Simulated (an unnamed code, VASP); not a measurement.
## Cross-check of ZrSe3 between VASP and the unnamed code

Aim: how closely do two programs agree when they are given the same cell, functional and k mesh? The cell is taken from a series of runs on this material, whose earlier steps may have relaxed, scaled, displaced or heated it; both programs get it as it stands.

Main program and level: unnamed code; plane waves, with VASP 6.6.1 beside it; PBE with D4.

**1. The starting structure**

The structure is monoclinic, space group P2_1/m (No. 11). Conventional cell: a = 5.411 Å, b = 3.749 Å, c = 9.444 Å, α = 90.00°, β = 97.48°, γ = 90.00°. Zr has 8 Se at 2.72 to 2.87 Å nearest. Nearest to Se lie 4 Zr at 2.72 to 2.87 Å. Se has 1 Se at 2.34 Å and 2 Zr at 2.73 Å nearest. Se has 1 Se at 2.34 Å and 2 Zr at 2.74 Å nearest. Farther neighbours and most contacts between anions are not listed.

Coordinates:

```cif
data_structure
_symmetry_space_group_name_H-M 'P2_1/m'
_symmetry_Int_Tables_number 11
_cell_length_a 5.4109
_cell_length_b 3.7488
_cell_length_c 9.4440
_cell_angle_alpha 90.000
_cell_angle_beta 97.480
_cell_angle_gamma 90.000
_cell_volume 189.94
loop_
_atom_site_label
_atom_site_type_symbol
_atom_site_symmetry_multiplicity
_atom_site_Wyckoff_symbol
_atom_site_fract_x
_atom_site_fract_y
_atom_site_fract_z
_atom_site_occupancy
Zr1 Zr 2 e 0.28500 0.25000 0.65600 1
Se1 Se 2 e 0.76200 0.25000 0.55400 1
Se2 Se 2 e 0.45600 0.25000 0.17400 1
Se3 Se 2 e 0.88800 0.25000 0.16900 1
```

**2. VASP: relaxation of cell and atoms, PBE with D4**

The relaxed volume is the usual yardstick between codes: in a stiff, nearly cubic crystal its relative difference is about their pressure difference at one cell divided by the bulk modulus.

Lines of VASP's logs that name or quote its potential files are left out.

Contents of INCAR:

```
SYSTEM = ZrSe3
PREC = Accurate
ENCUT = 500
EDIFF = 1E-07
NELM = 120
ISMEAR = 0
SIGMA = 0.02
LREAL = .FALSE.
ALGO = Normal
GGA = PE
IVDW = 13
NBANDS = 38
LASPH = .TRUE.
LORBIT = 11
LWAVE = .FALSE.
LCHARG = .FALSE.
ISIF = 3
IBRION = 2
NSW = 80
EDIFFG = -0.005
GGA_COMPAT = .FALSE.
NELMIN = 4
EFERMI = MIDGAP
KPAR = 2
```

Contents of POSCAR:

```
ZrSe3
1.0
    5.4109000000      0.0000000000      0.0000000000
    0.0000000000      3.7488000000      0.0000000000
   -1.2294210000      0.0000000000      9.3636350000
Zr Se
2 6
Direct
    0.2849999508      0.2500000000      0.6560000470
    0.7150000492      0.7500000000      0.3439999530
    0.7620000853      0.2500000000      0.5540000224
    0.2379999147      0.7500000000      0.4459999776
    0.4559999611      0.2500000000      0.1739999477
    0.5440000389      0.7500000000      0.8260000523
    0.8879999829      0.2500000000      0.1689999664
    0.1120000171      0.7500000000      0.8310000336
```

Contents of KPOINTS:

```
Automatic mesh
0
Gamma
4 6 4
0 0 0
```

The projector-augmented-wave data sets are Zr_sv and Se (PBE family, release 64).

Started as:

```
> mpirun -np 2 vasp_std
```

Numbers of over 12 decimals in the logs are rounded to 6 here.

Log:

```text
[banner, memory and clock lines left out]
running    2 mpi-ranks, on    1 nodes
 distrk:  each k-point on    1 cores,    2 groups
 distr:  one band on    1 cores,    1 groups

 POSCAR found type information on POSCAR ZrSe
 POSCAR found :  2 types and       8 ions
 LDA part: xc-table for (Slater+PW92), standard interpolation
 POSCAR, INCAR and KPOINTS ok, starting setup
 FFT: planning ... GRIDC
 FFT: planning ... GRID_SOFT
 FFT: planning ... GRID
 WAVECAR not read
 entering main loop
       N       E                     dE             d eps       ncg     rms          rms(c)
DAV:   1     0.463227285626E+03    0.46323E+03   -0.27722E+04  3056   0.139E+03
DAV:   2    -0.658575938630E+01   -0.46981E+03   -0.45813E+03  3648   0.331E+02
DAV:   3    -0.462363897779E+02   -0.39651E+02   -0.39106E+02  4364   0.844E+01
DAV:   4    -0.489862672614E+02   -0.27499E+01   -0.27430E+01  4944   0.186E+01
DAV:   5    -0.491065696432E+02   -0.12030E+00   -0.12028E+00  4134   0.278E+00    0.202E+01
DAV:   6    -0.466252059244E+02    0.24814E+01   -0.85321E+00  3574   0.120E+01    0.845E+00
DAV:   7    -0.464761553231E+02    0.14905E+00   -0.11129E+00  4556   0.427E+00    0.359E+00
DAV:   8    -0.464758675016E+02    0.28782E-03   -0.20371E-01  3810   0.188E+00    0.843E-01
DAV:   9    -0.464742576010E+02    0.16099E-02   -0.24158E-02  4004   0.746E-01    0.332E-01
DAV:  10    -0.464747285492E+02   -0.47095E-03   -0.48870E-03  3978   0.331E-01    0.141E-01
DAV:  11    -0.464747156283E+02    0.12921E-04   -0.54330E-04  4192   0.842E-02    0.592E-02
DAV:  12    -0.464747832712E+02   -0.67643E-04   -0.11585E-04  3522   0.583E-02    0.211E-02
DAV:  13    -0.464747859988E+02   -0.27276E-05   -0.95238E-06  4464   0.127E-02    0.902E-03
DAV:  14    -0.464747892673E+02   -0.32686E-05   -0.92098E-06  3638   0.142E-02    0.396E-03
DAV:  15    -0.464747893096E+02   -0.42209E-07   -0.72597E-07  3624   0.422E-03
   1 F= -.49255480E+02 E0= -.49255480E+02  d E =-.492555E+02
[... from here on, the cycles between the ionic steps are left out ...]
   2 F= -.49249480E+02 E0= -.49249480E+02  d E =0.600016E-02
   3 F= -.49270891E+02 E0= -.49270891E+02  d E =-.154109E-01
  22 F= -.49279085E+02 E0= -.49279085E+02  d E =-.340488E-04
  23 F= -.49279085E+02 E0= -.49279085E+02  d E =-.340823E-04
  24 F= -.49279102E+02 E0= -.49279102E+02  d E =-.170659E-04
  25 F= -.49279104E+02 E0= -.49279103E+02  d E =-.185190E-04
  26 F= -.49279123E+02 E0= -.49279123E+02  d E =-.196666E-04
  27 F= -.49279138E+02 E0= -.49279138E+02  d E =-.346750E-04
  28 F= -.49279148E+02 E0= -.49279148E+02  d E =-.100592E-04
  29 F= -.49279148E+02 E0= -.49279148E+02  d E =-.994086E-05
  30 F= -.49279160E+02 E0= -.49279159E+02  d E =-.113449E-04
  31 F= -.49279160E+02 E0= -.49279160E+02  d E =-.118563E-04
 curvature:  -2.97 expect dE=-0.322E-04 dE for cont linesearch -0.921E-11
 trial: gam= 0.54921 g(F)=  0.594E-05 g(S)=  0.490E-05 ort = 0.148E-07 (trialstep = 0.105E+01)
 search vector abs. value=  0.322E-04
 bond charge predicted
       N       E                     dE             d eps       ncg     rms          rms(c)
DAV:   1    -0.464788089228E+02   -0.68578E-03   -0.23862E-03  3040   0.264E-01    0.356E-02
DAV:   2    -0.464788024252E+02    0.64976E-05   -0.12083E-04  3744   0.554E-02    0.152E-02
DAV:   3    -0.464787981466E+02    0.42786E-05   -0.11274E-05  4004   0.169E-02    0.572E-03
DAV:   4    -0.464787975150E+02    0.63158E-06   -0.21685E-06  4796   0.488E-03    0.306E-03
DAV:   5    -0.464787970725E+02    0.44252E-06   -0.32454E-07  3588   0.248E-03    0.146E-03
DAV:   6    -0.464787967694E+02    0.30308E-06   -0.12610E-07  2264   0.138E-03    0.294E-04
DAV:   7    -0.464787967166E+02    0.52843E-07   -0.33747E-08  1784   0.811E-04
  32 F= -.49279165E+02 E0= -.49279165E+02  d E =-.543895E-05
 trial-energy change:   -0.000005  1 .order   -0.000007   -0.000011   -0.000003
 step:   1.4317(harm=  1.4317)  dis= 0.00078  next Energy=   -49.279168 (dE=-0.777E-05)
 reached required accuracy - stopping structural energy minimisation
```

Hardware: 2 MPI ranks of Intel Xeon Platinum 8488C (Sapphire Rapids), shared host.

Parts of OUTCAR (step 2):

```text
ion  position               nearest neighbor table
   1  0.285  0.250  0.656-   4 2.72   4 2.72   6 2.73   6 2.73   8 2.74   8 2.74   3 2.87   3 2.87

  LATTYP: Found a simple monoclinic cell.
 ALAT       =     5.4109000000
 B/A-ratio  =     0.6928237447
 C/A-ratio  =     1.7453658396
 COS(beta)  =    -0.1301801141

 Subroutine GETGRP returns: Found  4 space group operations
 (whereof  2 operations were pure point group operations)

The static configuration has the point symmetry S_2 .
 The point group associated with its full space group is C_2h.

 Found     40 irreducible k-points:

   k-points           NKPTS =     40   k-points in BZ     NKDIM =     40   number of bands    NBANDS=     38

   dimension x,y,z NGX =    40 NGY =   28 NGZ =   70
   dimension x,y,z NGXF=    80 NGYF=   56 NGZF=  140

   ENCUT  =  500.0 eV  36.75 Ry    6.06 a.u.   9.87  6.83 17.22*2*pi/ulx,y,z

   NELECT =      60.0000    total number of electrons

 k-points in reciprocal lattice and weights: Automatic mesh
   0.00000000  0.00000000  0.00000000       0.010
   0.25000000  0.00000000  0.00000000       0.021
   0.50000000  0.00000000  0.00000000       0.010
   0.00000000  0.16666667  0.00000000       0.021
   0.25000000  0.16666667  0.00000000       0.042
   0.50000000  0.16666667  0.00000000       0.021
   0.00000000  0.33333333  0.00000000       0.021
   0.25000000  0.33333333  0.00000000       0.042
   0.50000000  0.33333333  0.00000000       0.021
[...]
0.25000000  0.50000000  0.50000000       0.021
   0.50000000  0.50000000  0.50000000       0.010

 average (electrostatic) potential at core
       1 -79.2308       2 -79.2308       3 -52.7760       4 -52.7760       5 -53.5945
       6 -53.5945       7 -53.5711       8 -53.5711

 E-fermi :   4.9638

 k-point     1 :       0.0000    0.0000    0.0000
  band No.  band energies     occupation
    ...
     26       4.1325      2.00000
     27       4.1709      2.00000
     28       4.2422      2.00000
     29       4.6995      2.00000
     30       4.9106      1.99983
     31       5.5643      0.00000
     32       5.9284      0.00000
     33       7.5148      0.00000
     34       7.7107      0.00000
     35       7.9007      0.00000
    ...

 k-point     2 :       0.2500    0.0000    0.0000
  band No.  band energies     occupation
    ...
     26       3.7055      2.00000
     27       4.2647      2.00000
     28       4.3310      2.00000
     29       4.4754      2.00000
     30       4.8265      2.00000
     31       5.7484      0.00000
     32       5.9958      0.00000
     33       6.6473      0.00000
     34       6.9497      0.00000
     35       7.2267      0.00000
    ...

 k-point     3 :       0.5000    0.0000    0.0000
  band No.  band energies     occupation
    ...
     26       3.1857      2.00000
     27       3.8153      2.00000
     28       4.2503      2.00000
     29       4.4824      2.00000
     30       4.5756      2.00000
     31       5.0515      0.00000
     32       5.4159      0.00000
     33       6.0312      0.00000
     34       6.1257      0.00000
     35       6.9416      0.00000
    ...

  DFT-D4 for vdW energy calculation

  Edisp (eV):   -2.80037

  Total      -0.00566    -0.01609     0.00457     0.00000     0.00000    -0.00091
  in kB      -0.04805    -0.13670     0.03878     0.00000     0.00000    -0.00771
  external pressure =       -0.05 kB  Pullay stress =        0.00 kB

  energy-cutoff  :      500.00
  volume of cell :      188.59
      direct lattice vectors                 reciprocal lattice vectors
     5.413395790  0.000000000  0.005247559     0.184703457  0.000000000  0.024217265
     0.000000000  3.740677059  0.000000000     0.000000000  0.267331284  0.000000000
    -1.220921031  0.000000000  9.311883032    -0.000104087  0.000000000  0.107376018

 POSITION                                       TOTAL-FORCE (eV/Angst)
 -----------------------------------------------------------------------------------
      0.73900      0.93517      6.13152         0.001629      0.000000     -0.000653
      3.45347      2.80551      3.18561        -0.001629      0.000000      0.000653
      3.45185      0.93517      5.18461         0.002130     -0.000000      0.002535
      0.74062      2.80551      4.13252        -0.002130      0.000000     -0.002535
      2.23561      0.93517      1.60744         0.000739     -0.000000      0.000403
      1.95686      2.80551      7.70969        -0.000739      0.000000     -0.000403
      4.61674      0.93517      1.53651        -0.001146      0.000000     -0.000688
     -0.42426      2.80551      7.78062         0.001146      0.000000      0.000688
 -----------------------------------------------------------------------------------
    total drift:                                0.000000     -0.000000      0.000000

  FREE ENERGIE OF THE ION-ELECTRON SYSTEM (eV)
  ---------------------------------------------------
  free  energy   TOTEN  =       -49.2791654784 eV

  energy  without entropy=      -49.2791652748  energy(sigma->0) =      -49.27916538

 reached required accuracy - stopping structural energy minimisation

 total charge
# of ion       s       p       d       tot
------------------------------------------
    1        2.151   5.992   1.536   9.679
    2        2.151   5.992   1.536   9.679
    3        1.446   2.423   0.030   3.899
    4        1.446   2.423   0.030   3.899
    5        1.488   2.293   0.048   3.829
    6        1.488   2.293   0.048   3.829
    7        1.489   2.285   0.047   3.821
    8        1.489   2.285   0.047   3.821
--------------------------------------------------
tot         13.149  25.986   3.322  42.456

[... 3 further parts left out ...]
```

(Continued in part 2 of 2.)

[Lines on the potential files, build, host, timing and source positions are cut from VASP's logs without a mark.]

[Logs are printed without paths, hosts, clocks, repeated set-up lines and the standing remarks that a program may print on its own settings, such as how far it seeks lower states.]

[Hosts, paths, dates, database ids (printed as entryN), source tags and the programs' standing remarks are cut or masked in the printed files.]

[VASP runs that did not converge can be left out without a line of their own.]
